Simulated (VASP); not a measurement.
# AgAu (P1) in VASP: single point with PBE

Aim: the single point of AgAu with PBE.

All numbers are computed with VASP 6.6.1; they aren't measurements. Logs are shortened: lines on timing, memory, paths and dates and some standing lists are left out, and cuts for length are marked.

## (1) The cell of the first run

The typed cell holds 2 atoms: a = 2.920 Å, b = 2.930 Å, c = 4.660 Å, α = 90.57°, β = 89.85°, γ = 120.29°.

## (2) Single point, PBE (atoms moved at random and the cell strained at random)

The input, INCAR:

```
PREC = Accurate
ENCUT = 520
EDIFF = 1E-6
ISMEAR = 0
SIGMA = 0.1
LREAL = F
LASPH = T
NELM = 100
ALGO = Fast
ISIF = 2
LWAVE = F
LCHARG = F
GGA = PE
NBANDS = 18
```

The input, KPOINTS:

```
Automatic mesh
0
Gamma
  14 14 8
```

The input, POSCAR:

```
AgAu
1.0
    2.9201678940     -0.0101850281      0.0037570132
   -1.4689044401      2.5348200915     -0.0145881508
    0.0060120385     -0.0234845252      4.6600813144
Ag Au
1 1
Direct
    0.0361872639     -0.0174670508      0.4880644809
    0.6304794061      0.3508003808      0.0119355191
```

Potentials or basis: VASP PAW PBE potentials, release 64 (Ag, Au).

On the command line:

```sh
$ cat potpaw_PBE.64/Ag/POTCAR potpaw_PBE.64/Au/POTCAR > POTCAR
$ mpirun -np 1 vasp_std > vasp.out
```

OUTCAR:

```text
PREC = Accurate
   ENCUT = 520
   EDIFF = 1E-6
   ISMEAR = 0
   LREAL = F
   LASPH = T
   NELM = 100
   ISIF = 2
   GGA = PE

 ion  position               nearest neighbor table
   1  0.036  0.983  0.488-   2 2.69   2 2.73   2 2.87   2 2.94   2 2.97   2 3.12
   2  0.630  0.351  0.012-   1 2.69   1 2.73   1 2.87   1 2.94   1 2.97   1 3.12

  LATTYP: Found a triclinic cell.
 ALAT       =     6.8760699146
 B/A-ratio  =     1.1212298123
 C/A-ratio  =     0.6777337091
 COS(alpha) =     0.0008470279
 COS(beta)  =     0.6797851545
 COS(gamma) =     0.7206281789

  Lattice vectors:

 A1 = (   4.3654193094,   2.5379345605,  -4.6671554388)
 A2 = (   7.2915992419,   2.5042650072,  -0.0033171112)
 A3 = (  -0.0060120385,   0.0234845252,  -4.6600813144)

Analysis of symmetry for initial positions (statically):
=====================================================================
 Subroutine PRICEL returns:
 Original cell was already a primitive cell.

 Routine SETGRP: Setting up the symmetry group for a
 triclinic supercell.

 Subroutine GETGRP returns: Found  1 space group operations
 (whereof  1 operations were pure point group operations)
 out of a pool of  2 trial point group operations.

The static configuration has the point symmetry C_1 .

Analysis of symmetry for dynamics (positions and initial velocities):
=====================================================================
 Subroutine PRICEL returns:
 Original cell was already a primitive cell.

 Routine SETGRP: Setting up the symmetry group for a
 triclinic supercell.

 Subroutine GETGRP returns: Found  1 space group operations
 (whereof  1 operations were pure point group operations)
 out of a pool of  2 trial point group operations.

The dynamic configuration has the point symmetry C_1 .

 Subroutine INISYM returns: Found  1 space group operations
 (whereof  1 operations are pure point group operations),
 and found     1 'primitive' translations

----------------------------------------------------------------------------------------

                                     Primitive cell

  volume of cell :      34.4237

  direct lattice vectors                    reciprocal lattice vectors
     2.920167894 -0.010185028  0.003757013     0.343138894  0.198848986  0.000559413
    -1.468904440  2.534820091 -0.014588151     0.001376225  0.395314280  0.001990415
     0.006012038 -0.023484525  4.660081314    -0.000272334  0.001077197  0.214594310

  length of vectors
     2.920188073  2.929710901  4.660144367     0.396592401  0.395321687  0.214597187

  position of ions in fractional coordinates (direct lattice)
     0.036187264  0.982532949  0.488064481
     0.630479406  0.350800381  0.011935519

  ion indices of the primitive-cell ions
   primitive index   ion index
                 1           1
                 2           2

----------------------------------------------------------------------------------------

 KPOINTS: Automatic mesh

Automatic generation of k-mesh.
 Grid dimensions read from file:
 generate k-points for:   14   14    8

 Generating k-lattice:

  Cartesian coordinates                     Fractional coordinates (reciprocal lattice)
     0.024509921  0.014203499  0.000039958     0.071428571  0.000000000  0.000000000
     0.000098302  0.028236734  0.000142172    -0.000000000  0.071428571  0.000000000
    -0.000034042  0.000134650  0.026824289     0.000000000  0.000000000  0.125000000

  Length of vectors
     0.028328029  0.028237263  0.026824648

  Shift w.r.t. Gamma in fractional coordinates (k-lattice)
     0.000000000  0.000000000  0.000000000

 Subroutine IBZKPT returns following result:
 ===========================================

 Found    788 irreducible k-points:

 Following reciprocal coordinates:
            Coordinates               Weight
  0.000000  0.000000  0.000000      1.000000
  0.071429  0.000000 -0.000000      2.000000
  0.142857 -0.000000 -0.000000      2.000000
  0.214286  0.000000  0.000000      2.000000
  0.285714  0.000000 -0.000000      2.000000
  0.357143  0.000000 -0.000000      2.000000
[... 16 lines left out ...]
  0.000000  0.142857  0.000000      2.000000
  0.071429  0.142857  0.000000      2.000000
 [... further k-points ...]
   k-points           NKPTS =    788   k-points in BZ     NKDIM =    788   number of bands    NBANDS=     18
   number of dos      NEDOS =    301   number of ions     NIONS =      2
   total plane-waves  NPLWV =  20736
   dimension x,y,z NGX =    24 NGY =   24 NGZ =   36
   dimension x,y,z NGXF=    48 NGYF=   48 NGZF=   72
   ions per type =               1   1
   NGX,Y,Z   is equivalent  to a cutoff of  13.66, 13.62, 12.84 a.u.
   NGXF,Y,Z  is equivalent  to a cutoff of  27.33, 27.24, 25.69 a.u.
 SYSTEM =  unknown system
   PREC   = accura    normal or accurate (medium, high low for compatibility)
   ISTART =      0    job   : 0-new  1-cont  2-samecut
   ICHARG =      2    charge: 1-file 2-atom 10-const
   ISPIN  =      1    spin polarized calculation?
   LNONCOLLINEAR =      F non collinear calculations
   LSORBIT =      F    spin-orbit coupling
   LASPH  =      T    aspherical Exc in radial PAW
   ENCUT  =  520.0 eV  38.22 Ry    6.18 a.u.   5.43  5.45  8.66*2*pi/ulx,y,z
   NELM   =    100;   NELMIN=  2; NELMDL= -5     # of ELM steps
   EDIFF  = 0.1E-05   stopping-criterion for ELM
   LREAL  =      F    real-space projection
   EDIFFG = 0.1E-04   stopping-criterion for IOM
   NSW    =      0    number of steps for IOM
   IBRION =     -1    ionic relax: 0-MD 1-quasi-New 2-CG
   NFREE  =      0    steps in history (QN), initial steepest desc. (CG)
   ISIF   =      2    stress and relaxation
   ISYM   =      2    0-nonsym 1-usesym 2-fastsym
   POTIM  = 0.5000    time-step for ionic-motion
   TEBEG  =    0.0;   TEEND  =   0.0 temperature during run
   PSTRESS=    0.0 pullay stress
   NELECT =      22.0000    total number of electrons
   NUPDOWN=      -1.0000    fix difference up-down
   EMIN   =  10.00;   EMAX   =-10.00  energy-range for DOS
   EFERMI =   0.00;   METHOD = LEGACY
   ISMEAR =     0;   SIGMA  =   0.10  broadening in eV -4-tet -1-fermi 0-gaus
   EFERMI_NEDOS =   21; number of points for ismear=-14 and -15
   IALGO  =     68    algorithm
   IMIX   =      4    mixing-type and parameters
     AMIX     =   0.40;   BMIX     =  1.00
     AMIX_MAG =   1.60;   BMIX_MAG =  1.00
  volume/ion in A,a.u.               =      17.21       116.15
  Fermi-wavevector in a.u.,A,eV,Ry     =   1.410143  2.664783 27.055214  1.988502
  Thomas-Fermi vector in A             =   2.532127
   LORBIT       =      0    0 simple, 1 ext, 2 COOP (PROOUT), +10 PAW based schemes
   GGA     = PE    functional components
   LHFCALC =     F    Hartree Fock is set to
   AEXX    =    0.0000 exact exchange contribution
   IVDW    =     0    specifies the selected vdW correction
   LEPSILON=     F    determine dielectric tensor
   LRPA    =     F    only Hartree local field effects (RPA)
 non-spin polarized calculation
 RMM-DIIS sequential band-by-band and
 Gauss-broadening in eV      SIGMA  =   0.10
  energy-cutoff  :      520.00
  volume of cell :       34.42
 maximum number of plane-waves:       949
 NGX is ok and might be reduce to    24
   NGX = 11   NGY = 11   NGZ = 17

 number of electron      22.0000001 magnetization

 Free energy of the ion-electron system (eV)
  ---------------------------------------------------
  ext. energy  EPLUGINS =         0.00000000
  ---------------------------------------------------
  free energy    TOTEN  =        -5.89002168 eV

  energy without entropy =       -5.88654689  energy(sigma->0) =       -5.88828428

 E-fermi :   8.7665     XC(G=0): -12.3947

 val. band max:        8.7655782840   @ k =   0.0714  -0.1429   0.1250
 cond. band min:       8.7667636147   @ k =   0.5000   0.0714   0.3750
 fundamental gap:      0.0011853306
 Fermi energy:         8.7664536797

 k-point     1 :       0.0000    0.0000    0.0000
  band No.  band energies     occupation
      1      -0.0847      2.00000
      2       2.1547      2.00000
      3       3.8642      2.00000
      4       4.0915      2.00000
      5       4.2637      2.00000
      6       4.3015      2.00000
[... 10 lines left out ...]
     17      26.0942      0.00000
     18      27.8322      0.00000

 k-point     2 :       0.0714    0.0000   -0.0000
  band No.  band energies     occupation
      1       0.0676      2.00000
      2       2.2549      2.00000
      3       3.8334      2.00000
      4       4.1041      2.00000
      5       4.2502      2.00000
      6       4.3242      2.00000
[... 10 lines left out ...]
     17      26.2518      0.00000
     18      27.3028      0.00000

 k-point     3 :       0.1429   -0.0000   -0.0000
  band No.  band energies     occupation
      1       0.5077      2.00000
      2       2.5223      2.00000
      3       3.7027      2.00000
      4       4.0633      2.00000
      5       4.1820      2.00000
      6       4.4950      2.00000
[... 10 lines left out ...]
     17      26.3816      0.00000
     18      26.7336      0.00000

 k-point     4 :       0.2143    0.0000    0.0000
  band No.  band energies     occupation
      1       1.1723      2.00000
      2       2.8050      2.00000
      3       3.5787      2.00000
      4       3.8381      2.00000
      5       4.1234      2.00000
      6       4.5943      2.00000
[... 10 lines left out ...]
     17      24.9292      0.00000
     18      26.6633      0.00000

 k-point     5 :       0.2857    0.0000   -0.0000
  band No.  band energies     occupation
      1       1.8957      2.00000
      2       2.8176      2.00000
      3       3.4259      2.00000
      4       3.8270      2.00000
      5       4.1051      2.00000
      6       4.3731      2.00000
[... 10 lines left out ...]
     17      23.7411      0.00000
     18      25.2552      0.00000

 k-point     6 :       0.3571    0.0000   -0.0000
  band No.  band energies     occupation
      1       2.3323      2.00000
      2       2.7242      2.00000
      3       3.1332      2.00000
      4       4.0496      2.00000
      5       4.1507      2.00000
      6       4.4007      2.00000
[... 10 lines left out ...]
     17      21.8797      0.00000
     18      25.1267      0.00000

 k-point     7 :       0.4286    0.0000    0.0000
  band No.  band energies     occupation
      1       2.3472      2.00000
      2       2.7395      2.00000
      3       2.9287      2.00000
      4       3.9981      2.00000
      5       4.2932      2.00000
      6       4.4474      2.00000
[... 10 lines left out ...]
     17      20.4352      0.00000
     18      24.5145      0.00000

 k-point     8 :       0.5000    0.0000   -0.0000
  band No.  band energies     occupation
      1       2.3145      2.00000
      2       2.7464      2.00000
      3       2.8571      2.00000
      4       3.9663      2.00000
      5       4.2617      2.00000
      6       4.5743      2.00000
[... 10 lines left out ...]
     17      19.6248      0.00000
     18      24.3022      0.00000
[... 229 lines left out ...]
     17      25.1097      0.00000
     18      26.1285      0.00000

 k-point    20 :      -0.2143    0.0714    0.0000
  band No.  band energies     occupation
      1       0.9029      2.00000
      2       2.6907      2.00000
      3       3.5836      2.00000
      4       3.9341      2.00000
      5       4.1409      2.00000
      6       4.5276      2.00000
[... 10 lines left out ...]
     17      25.7160      0.00000
     18      26.6554      0.00000

 k-point    21 :      -0.1429    0.0714    0.0000
  band No.  band energies     occupation
      1       0.3504      2.00000
      2       2.3975      2.00000
      3       3.7612      2.00000
      4       4.1456      2.00000
      5       4.2311      2.00000
      6       4.4076      2.00000
[... 10 lines left out ...]
     17      26.3276      0.00000
     18      27.3881      0.00000

 k-point    22 :      -0.0714    0.0714    0.0000
  band No.  band energies     occupation
      1       0.0600      2.00000
      2       2.2322      2.00000
      3       3.8417      2.00000
      4       4.1636      2.00000
      5       4.2697      2.00000
      6       4.2859      2.00000
[... 10 lines left out ...]
     17      26.1744      0.00000
     18      27.7055      0.00000

 k-point    23 :       0.0000    0.1429    0.0000
  band No.  band energies     occupation
      1       0.4995      2.00000
      2       2.5106      2.00000
      3       3.7152      2.00000
      4       4.0632      2.00000
      5       4.1689      2.00000
      6       4.5168      2.00000
[... 10 lines left out ...]
     17      26.5144      0.00000
     18      26.6925      0.00000

 k-point    24 :       0.0714    0.1429    0.0000
  band No.  band energies     occupation
      1       0.9217      2.00000
      2       2.7448      2.00000
      3       3.6066      2.00000
      4       3.9912      2.00000
      5       4.2168      2.00000
      6       4.4671      2.00000
[... 10 lines left out ...]
     17      25.9468      0.00000
     18      26.7617      0.00000

 [... further k-points ...]
[... 5 lines left out ...]
  --------------------------------------------------------------------------------------
  -------------------------------------------------------------------------------------
  Total        0.8863980      1.2741778      2.2680146      0.5315515      0.0992172     -0.2769222
  in kB       41.2554442     59.3038013    105.5597456     24.7398944      4.6178463    -12.8887350
  external PRESSURE =      68.7063304 kB  Pullay stress =       0.0000000 kB

 VOLUME and BASIS-vectors are now :
 -----------------------------------------------------------------------------
  energy-cutoff  :      520.00
  volume of cell :       34.42
      direct lattice vectors                 reciprocal lattice vectors
     2.920167894 -0.010185028  0.003757013     0.343138894  0.198848986  0.000559413
    -1.468904440  2.534820091 -0.014588151     0.001376225  0.395314280  0.001990415
     0.006012038 -0.023484525  4.660081314    -0.000272334  0.001077197  0.214594310

 POSITION                                       TOTAL-FORCE (eV/Angst)
 -----------------------------------------------------------------------------------
     -1.33464      2.47871      2.26022        -0.270355      0.018737      0.998701
      1.32589      0.88251      0.05287         0.270355     -0.018737     -0.998701
 -----------------------------------------------------------------------------------
    total drift:                                0.000348     -0.000083     -0.001537

  FREE ENERGIE OF THE ION-ELECTRON SYSTEM (eV)
  ---------------------------------------------------
  free  energy   TOTEN  =        -5.8900216754 eV

  energy  without entropy=       -5.8865468912  energy(sigma->0) =       -5.88828428
```

Wall time 1.9 min (1 thread of Intel Xeon 6975P-C (Granite Rapids), shared host); peak memory 0.58 GiB.

What came out:

| Property | Result |
| --- | --- |
| Free energy | -5.8900 eV |
| Pressure | 6.9 GPa |
| Largest force | 1.035 eV/Å |
| Band gap on the k mesh | zero (bands 11 and 12 overlap by 6.05 eV) |

Forces on the atoms (eV/Å):
```
Ag  -0.270  0.019  0.999
Au   0.270 -0.019 -0.999
```

Caveat: the cell differs from its parent crystal (atoms moved at random and the cell strained at random); the stress differs along the axes, from 4 to 11 GPa; spin-orbit coupling is left out, which moves the levels of the heavy elements; forces of over 1 eV/Å act on the atoms, so gaps and moduli don't describe the material at rest.
